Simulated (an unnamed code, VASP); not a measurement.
# AgI in two plane-wave programs

Wanted: the spread between two codes on one cell, functional and k mesh. The cell comes out of the VASP series on this material, whose earlier steps may have relaxed, scaled or displaced it; both programs get it as it stands.

Method: plane waves, with VASP 6.6.1 beside it; single point at LDA, single point at LDA, spin-orbit coupling and band structure at LDA, in the unnamed code.

## 1. The starting structure

Symmetry: Fm-3m, No. 225, cubic system. The conventional cell has a = 6.169 Å, b = 6.169 Å, c = 6.169 Å, α = 90.00°, β = 90.00°, γ = 90.00°. Nearest to Ag lie 6 I at 3.08 Å. Nearest to I lie 6 Ag at 3.08 Å. Farther neighbours and most contacts between anions are not listed.

Structure file:

```cif
data_structure
_symmetry_space_group_name_H-M 'Fm-3m'
_symmetry_Int_Tables_number 225
_cell_length_a 6.1690
_cell_length_b 6.1690
_cell_length_c 6.1690
_cell_angle_alpha 90.000
_cell_angle_beta 90.000
_cell_angle_gamma 90.000
_cell_volume 234.77
loop_
_atom_site_label
_atom_site_type_symbol
_atom_site_symmetry_multiplicity
_atom_site_Wyckoff_symbol
_atom_site_fract_x
_atom_site_fract_y
_atom_site_fract_z
_atom_site_occupancy
Ag1 Ag 4 a 0.00000 0.00000 0.00000 1
I1 I 4 b 0.50000 0.00000 0.00000 1
```

## 2. VASP: single point, LDA

A single point gives forces, pressure and levels at one fixed geometry, so differences don't come from the geometry; what else differs is listed under the comparison.

Lines of VASP's logs that name or quote its potential files are left out.

Input file INCAR:

```
SYSTEM = AgI
PREC = Accurate
ENCUT = 400
EDIFF = 1E-08
NELM = 100
ISMEAR = 0
SIGMA = 0.02
LREAL = .FALSE.
ALGO = Normal
GGA = CA
NBANDS = 15
LASPH = .TRUE.
LORBIT = 11
LWAVE = .FALSE.
LCHARG = .FALSE.
KPAR = 4
```

Input file POSCAR:

```
AgI
1.0
    0.0000000000      3.0845000000      3.0845000000
    3.0845000000      0.0000000000      3.0845000000
    3.0845000000      3.0845000000      0.0000000000
Ag I
1 1
Direct
    0.0000000000      0.0000000000      0.0000000000
    0.5000000000      0.5000000000      0.5000000000
```

Input file KPOINTS:

```
Automatic mesh
0
Gamma
8 8 8
0 0 0
```

Input file KPOINTS_OPT:

```
points round the band edges
26
Reciprocal
  0.5000000000   0.5000000000   0.5000000000 1
  0.5000000000   0.5000000000   0.0000000000 1
  0.5000000000   0.4960726926   0.4960726926 1
  0.5000000000   0.5039273074   0.5039273074 1
  0.4960726926   0.5000000000   0.4960726926 1
  0.5039273074   0.5000000000   0.5039273074 1
  0.4960726926   0.4960726926   0.5000000000 1
  0.5039273074   0.5039273074   0.5000000000 1
  0.5000000000   0.4852725973   0.4852725973 1
  0.5000000000   0.5147274027   0.5147274027 1
  0.4852725973   0.5000000000   0.4852725973 1
  0.5147274027   0.5000000000   0.5147274027 1
  0.4852725973   0.4852725973   0.5000000000 1
  0.5147274027   0.5147274027   0.5000000000 1
  0.5000000000   0.4960726926  -0.0039273074 1
  0.5000000000   0.5039273074   0.0039273074 1
  0.4960726926   0.5000000000  -0.0039273074 1
  0.5039273074   0.5000000000   0.0039273074 1
  0.4960726926   0.4960726926   0.0000000000 1
  0.5039273074   0.5039273074   0.0000000000 1
  0.5000000000   0.4852725973  -0.0147274027 1
  0.5000000000   0.5147274027   0.0147274027 1
  0.4852725973   0.5000000000  -0.0147274027 1
  0.5147274027   0.5000000000   0.0147274027 1
  0.4852725973   0.4852725973   0.0000000000 1
  0.5147274027   0.5147274027   0.0000000000 1
```

The projector-augmented-wave data sets are Ag and I (LDA family, release 64).

Run with:

```
mpirun -np 4 vasp_std
```

Numbers of over 12 decimals in the logs are rounded to 6 here.

The program printed:

```text
[banner, memory and clock lines left out]
running    4 mpi-ranks, on    1 nodes
 distrk:  each k-point on    1 cores,    4 groups
 distr:  one band on    1 cores,    1 groups

 POSCAR found type information on POSCAR AgI
 POSCAR found :  2 types and       2 ions
 LDA part: xc-table for (Slater(with rela. corr.)+CA(PZ))
 , standard interpolation
 POSCAR, INCAR and KPOINTS ok, starting setup
 FFT: planning ... GRIDC
 FFT: planning ... GRID_SOFT
 FFT: planning ... GRID
 WAVECAR not read
 entering main loop
       N       E                     dE             d eps       ncg     rms          rms(c)
DAV:   1     0.727694762049E+02    0.72769E+02   -0.68228E+03   910   0.822E+02
DAV:   2    -0.359584951453E+01   -0.76365E+02   -0.71414E+02  1038   0.182E+02
DAV:   3    -0.597982820551E+01   -0.23840E+01   -0.23796E+01  1038   0.335E+01
DAV:   4    -0.601274859359E+01   -0.32920E-01   -0.32919E-01  1274   0.382E+00
DAV:   5    -0.601286972728E+01   -0.12113E-03   -0.12113E-03  1143   0.182E-01    0.501E+00
DAV:   6    -0.591758548508E+01    0.95284E-01   -0.26774E-01   954   0.730E+00    0.367E+00
DAV:   7    -0.591413042222E+01    0.34551E-02   -0.31035E-02   954   0.117E+00    0.154E+00
DAV:   8    -0.591269483885E+01    0.14356E-02   -0.19621E-03  1073   0.430E-01    0.273E-01
DAV:   9    -0.591260017639E+01    0.94662E-04   -0.21096E-04  1059   0.188E-01    0.408E-02
DAV:  10    -0.591260261599E+01   -0.24396E-05   -0.14844E-05  1031   0.402E-02    0.163E-02
DAV:  11    -0.591260391405E+01   -0.12981E-05   -0.32258E-06  1122   0.105E-02    0.654E-03
DAV:  12    -0.591260375588E+01    0.15817E-06   -0.37802E-07   989   0.445E-03    0.266E-03
DAV:  13    -0.591260376079E+01   -0.49006E-08   -0.40092E-08  1108   0.134E-03
   1 F= -.59126038E+01 E0= -.59126038E+01  d E =-.114226E-32
 Start KPOINTS_OPT (optional k-point list driver)
k-point batch [1-26\26]
       N       E                     dE             ncg
DAV:   1     0.237453072206E+04   -0.10101E+05      812
DAV:   2     0.320056531682E+03   -0.20545E+04      913
DAV:   3     0.256923528141E+03   -0.63133E+02      969
DAV:   4     0.256096761265E+03   -0.82677E+00     1142
DAV:   5     0.256088504547E+03   -0.82567E-02     1032
DAV:   6     0.256088202892E+03   -0.30165E-03     1141
DAV:   7     0.256088191700E+03   -0.11192E-04     1039
DAV:   8     0.256088191230E+03   -0.47039E-06      941
DAV:   9     0.256088191209E+03   -0.20782E-07      935
DAV:  10     0.256088191207E+03   -0.14537E-08      873
```

Parts of OUTCAR (step 2):

```text
ion  position               nearest neighbor table
   1  0.000  0.000  0.000-   2 3.08   2 3.08   2 3.08   2 3.08   2 3.08   2 3.08
   2  0.500  0.500  0.500-   1 3.08   1 3.08   1 3.08   1 3.08   1 3.08   1 3.08

  LATTYP: Found a face centered cubic cell.
 ALAT       =     6.1690000000

 Subroutine GETGRP returns: Found 48 space group operations
 (whereof 48 operations were pure point group operations)

The static configuration has the point symmetry O_h .

 Found     29 irreducible k-points:

   k-points           NKPTS =     29   k-points in BZ     NKDIM =     29   number of bands    NBANDS=     15

   dimension x,y,z NGX =    28 NGY =   28 NGZ =   28
   dimension x,y,z NGXF=    56 NGYF=   56 NGZF=   56

   ENCUT  =  400.0 eV  29.40 Ry    5.42 a.u.   7.11  7.11  7.11*2*pi/ulx,y,z

   NELECT =      18.0000    total number of electrons

 k-points in reciprocal lattice and weights: Automatic mesh
   0.00000000  0.00000000  0.00000000       0.002
   0.12500000  0.00000000  0.00000000       0.016
   0.25000000  0.00000000  0.00000000       0.016
   0.37500000  0.00000000  0.00000000       0.016
   0.50000000  0.00000000  0.00000000       0.008
   0.12500000  0.12500000  0.00000000       0.012
   0.25000000  0.12500000  0.00000000       0.047
   0.37500000  0.12500000  0.00000000       0.047
   0.50000000  0.12500000  0.00000000       0.047
[...]
-0.37500000  0.50000000  0.12500000       0.023
  -0.25000000  0.50000000  0.25000000       0.012

 average (electrostatic) potential at core
       1 -73.6255       2 -91.9215

 E-fermi :   4.4831

 k-point     1 :       0.0000    0.0000    0.0000
  band No.  band energies     occupation
    ...
      5       1.2003      2.00000
      6       1.2003      2.00000
      7       3.0456      2.00000
      8       3.0456      2.00000
      9       3.0456      2.00000
     10       5.0698      0.00000
     11      12.4442      0.00000
     12      12.4442      0.00000
     13      12.4442      0.00000
     14      13.4724      0.00000
    ...

 k-point     2 :       0.1250    0.0000    0.0000
  band No.  band energies     occupation
    ...
      5       1.2253      2.00000
      6       1.2253      2.00000
      7       2.3240      2.00000
      8       3.2724      2.00000
      9       3.2724      2.00000
     10       5.9630      0.00000
     11      11.3094      0.00000
     12      12.0257      0.00000
     13      12.0257      0.00000
     14      13.1108      0.00000
    ...

 k-point     3 :       0.2500    0.0000    0.0000
  band No.  band energies     occupation
    ...
      5       1.2960      2.00000
      6       1.2960      2.00000
      7       1.7720      2.00000
      8       3.7344      2.00000
      9       3.7344      2.00000
     10       7.1613      0.00000
     11      10.2431      0.00000
     12      10.8383      0.00000
     13      10.8383      0.00000
     14      13.1411      0.00000
    ...

  Total       -1.9516861     -1.9516861     -1.9516861     -0.0000000     -0.0000000      0.0000000
  in kB      -53.2765675    -53.2765675    -53.2765675     -0.0000000     -0.0000000      0.0000000
  external PRESSURE =     -53.2765675 kB  Pullay stress =       0.0000000 kB

  energy-cutoff  :      400.00
  volume of cell :       58.69
      direct lattice vectors                 reciprocal lattice vectors
     0.000000000  3.084500000  3.084500000    -0.162100827  0.162100827  0.162100827
     3.084500000  0.000000000  3.084500000     0.162100827 -0.162100827  0.162100827
     3.084500000  3.084500000  0.000000000     0.162100827  0.162100827 -0.162100827

 POSITION                                       TOTAL-FORCE (eV/Angst)
 -----------------------------------------------------------------------------------
      0.00000      0.00000      0.00000         0.000000      0.000000      0.000000
      3.08450      3.08450      3.08450         0.000000     -0.000000      0.000000
 -----------------------------------------------------------------------------------
    total drift:                                0.000000      0.000000      0.000000

  FREE ENERGIE OF THE ION-ELECTRON SYSTEM (eV)
  ---------------------------------------------------
  free  energy   TOTEN  =        -5.9126037608 eV

  energy  without entropy=       -5.9126037608  energy(sigma->0) =       -5.91260376

 total charge
# of ion       s       p       d       tot
------------------------------------------
    1        0.258   0.153   9.300   9.712
    2        1.517   2.711   0.024   4.253
--------------------------------------------------
tot          1.776   2.865   9.324  13.965

[... 3 further parts left out ...]
```

The gap is read on the k-mesh alone, so it is an upper bound where the band edges lie off the mesh.

## 3. The unnamed code: single point, LDA

The unnamed code runs on its default PAW (the set named soft_2) files.

The same cell, functional (in two slightly different forms), mesh and smearing now go to the unnamed code, which takes its cutoff from its data sets.

Input file input.yaml:

```yaml
crystal:
  lattice:
    - [0.0, 3.0845, 3.0845]
    - [3.0845, 0.0, 3.0845]
    - [3.0845, 3.0845, 0.0]
  atoms:
    - { symbol: Ag, position: [0.0, 0.0, 0.0] }
    - { symbol: I, position: [0.5, 0.5, 0.5] }
hamiltonian:
  xc: lda
  pseudopotentials: { kind: paw }
kpoints:
  mp_grid: { grid: [8, 8, 8] }
scf:
  occupations: { method: gaussian, width: 0.02 }
  n_extra_bands: 4
output:
  forces: true
  stress: true
  eigenvalues: true
  write_density: true
  write_potential: true
  elf: true
  volumetric_format: npy
```

Run with:

```
dft run input.yaml --threads 2 --pin off --max-ram 4608MiB --backend cpu --events-out ev --progress --plain --runs-dir out
```

The program printed:

```text
scf.n_extra_bands = 4 over 18 filled bands (N_el = 36.0): the run solves 22 bands
Engine: dft, aarch64-unknown-linux-gnu
Pseudopotentials: kind: paw
Pseudopotential: Ag, paw, valence charge 19, recommended cutoff 420 eV (normal), Ag.paw
Pseudopotential: I, paw, valence charge 17, recommended cutoff 420 eV (normal), I.paw
Functional definition: SPW92
  exchange = slater_x
  correlation = pw_c
Crystal: 2 atoms, lattice volume = 58.693 Å³
Basis set: ecut = 420 eV, 1139 PW (Γ)
Bands: 22, of which v1, the nominal top of the filled ones, is band 18 counted from 1 (17 counted from 0)
Symmetry: 48 space group operations
Space group: Fm-3m (ITA 225), of the structure as read, at distance tolerance 3.9e-5 Å
k-points: 29 of 512
Non-local potential: Ag, projectors of the file, l = 0: 3, l = 1: 2, l = 2: 2, l = 3: 1
Non-local potential: I, projectors of the file, l = 0: 2, l = 1: 2, l = 2: 2, l = 3: 2
PAW form: soft (Blöchl's): semilocal exchange-correlation on the pseudo side does not see the compensation charge
PAW frozen core: Ag, regenerated for the run's functional, and the local potential with it (the file was generated under x = pbe(κ = 0.804, μ = 0.219515), c = pbe(β = 0.066725))
PAW frozen core: I, regenerated for the run's functional, and the local potential with it (the file was generated under x = pbe(κ = 0.804, μ = 0.219515), c = pbe(β = 0.066725))
PAW one-centre angular grid: Ag, 590 points (default); XC on 64 Gauss nodes
PAW one-centre angular grid: I, 590 points (default); XC on 64 Gauss nodes
Initial density: superposition of atomic densities (neutral atoms: chi_scale 0, normalization atom), corrected by the library's trained network
Initial wavefunctions: pseudopotential atomic-orbital guess
Functional: x = slater, c = lda
SCF iter   1: F=—  HF=-14814.107534 eV  |F-HF|=—  |Δ(HF+E_count)|=         —  Δρ=8.28e-3  dr2=3.14e-2  ethr=1.77e-3  ⟨swp⟩=6.0  Hψ=3056  notcnv=0
preconditioner: auto → none  [insulator: Δε(μ)=0.443 eV  Ē_g=9.306 eV  σ=0.020 eV  W_gap=1.00  n_scr=14 (ndim 8)  ℏωp=20.6 eV  f_vac=0.054  D(μ)=0.00/eV (n_scr^D=0)  ε∞_Penn≈5.9]
SCF iter   2: F=—  HF=-14814.099297 eV  |F-HF|=—  |Δ(HF+E_count)|=   8.24e-3  Δρ=3.91e-3  dr2=5.82e-3  ethr=8.72e-5  ⟨swp⟩=3.0  Hψ=1513  notcnv=0
SCF iter   3: F=—  HF=-14814.097738 eV  |F-HF|=—  |Δ(HF+E_count)|=   1.56e-3  Δρ=1.66e-3  dr2=7.16e-4  ethr=1.62e-5  ⟨swp⟩=2.2  Hψ=1253  notcnv=0
SCF iter   4: F=—  HF=-14814.097617 eV  |F-HF|=—  |Δ(HF+E_count)|=   1.20e-4  Δρ=5.46e-4  dr2=7.46e-5  ethr=1.99e-6  ⟨swp⟩=2.0  Hψ=755  notcnv=0
SCF iter   5: F=—  HF=-14814.097609 eV  |F-HF|=—  |Δ(HF+E_count)|=   8.65e-6  Δρ=4.11e-5  dr2=8.16e-7  ethr=2.07e-7  ⟨swp⟩=1.0  Hψ=638  notcnv=0
SCF iter   6: F=-14814.097609 eV  HF=-14814.097609 eV  |F-HF|=2.32e-8  |Δ(HF+E_count)|=   8.12e-8  Δρ=7.88e-6  dr2=3.23e-8  ethr=2.78e-10  ⟨swp⟩=10.8  Hψ=4528  notcnv=0
SCF 1 converged in 6 iterations: F = -14814.097609 eV  dr2 = 3.23e-8
  greatest PAW one-centre occupation: 1.002 electrons in one spin orbital (limit 2), on the Ag atom at site 0 (counted from 0), in its partial waves of l = 0
SCF converged after 6 iterations
Free energy (F): -14814.097609 eV
Harris-Foulkes:  -14814.097609 eV  (|F-HF|=2.32e-8)
Internal energy: -14814.097609 eV  (E = F + TS)
E sigma→0 (E₀):  -14814.097609 eV
Fermi energy:    8.751604 eV
--- Per-component energies (eV) ---
  E_band       = -714.051788
  E_kinetic    = 716.763346
  E_local      = -4752.184036  (includes V_loc(G=0)·N_el)
  E_nonlocal   = 3.697809
  E_hartree    = 2257.361727
  E_xc         = -308.721946
  E_vxc        = -360.314513  (∫ρ·V_xc dr)
  E_paw        = -8432.785548  (= ΣΔE_a)
  E_vpaw       = -836.741984  (= ΣTr[D̂ρ^β])
  E_aug_tail   = 0.000314  (compensation charges beyond the density's cutoff)
  E_ewald      = -4299.735297
  E_core_change = 1.506023  (= ΣΔE_core)
  E_smearing   = -0.000000  (= −TS)
  E_closure    = -0.000000  (closes the sum)
  Σ components = -14814.097609   (vs F -14814.097609, Δ=0.00e0)
--- Forces (eV/Å), atoms counted from 1 ---
  atom   1  Ag    -0.00000000     0.00000000    -0.00000000
  atom   2  I      0.00000000    -0.00000000     0.00000000
  max |Σ_I F_I| component: 5.14e-29 eV/Å
--- Stress (GPa, compression-positive) ---
       -5.220084      -0.000000      -0.000000
        0.000000      -5.220084       0.000000
       -0.000000      -0.000000      -5.220084
  P = ⅓ Tr σ = -5.2201 GPa (-52.201 kbar)
--- Band table (eV; the first three rows and the last of 29) ---
  k-point 0: bands = [... 14 lower, 5.3906, 7.2131, 7.2131, 7.2131, 9.2048, 16.6799, 16.6799, 16.6799]
  k-point 1: bands = [... 14 lower, 5.4155, 6.4894, 7.4417, 7.4417, 10.1040, 15.5085, 16.2338, 16.2338]
  k-point 2: bands = [... 14 lower, 5.4866, 5.9508, 7.9059, 7.9059, 11.3099, 14.4199, 15.0384, 15.0384]
  k-point 28: bands = [... 14 lower, 5.7302, 5.9919, 5.9919, 6.5649, 11.4167, 14.3025, 15.4058, 15.4058]
```

It took 2.5 s on 2 threads of Arm Neoverse N1, shared host; peak memory 0.3 GiB.

The column dr2 measures how far the density is from self-consistency, as an energy; F and HF (Harris–Foulkes) agree once it is small.

The run ends at a pressure of -5.22 GPa.

## 4. Differences

Known differences besides the PAW data sets themselves: the two LDA forms differ slightly; the data sets hold 36 valence electrons in the unnamed code (default PAW (the set named soft_2) files) and 18 in VASP; the cutoff is 420 eV in the unnamed code and 400 eV in VASP; the unnamed code makes its cores anew for this functional, VASP keeps those of its LDA data sets. Total energies have different zeros and are not compared.

Compared:

```
              quantity  unnamed  VASP  difference
        pressure (GPa)   -5.22  -5.33       +0.11
gap on the k mesh (eV)   0.518  0.539      -0.020
```

The unnamed code's pressure holds a Pulay correction of 0.03 GPa; VASP's holds none.

## 5. Further runs

An all-electron run, which needs no data sets, serves as referee.

```
                              run  difference in gap on the k mesh (eV)
                         as above                                -0.020
The unnamed code's all-electron LAPW method                                -0.023
```

The further unnamed-code run took 9.3 s on 2 threads of Arm Neoverse N1, shared host.

(Part 1 of 2 ends here.)

[Lines on the potential files, build, host, timing and source positions are cut from VASP's logs without a mark.]

[Logs are printed without paths, hosts, clocks, repeated set-up lines and the standing remarks that a program may print on its own settings, such as how far it seeks lower states.]

[Hosts, paths, dates, database ids (printed as entryN), source tags and the programs' standing remarks are cut or masked in the printed files.]
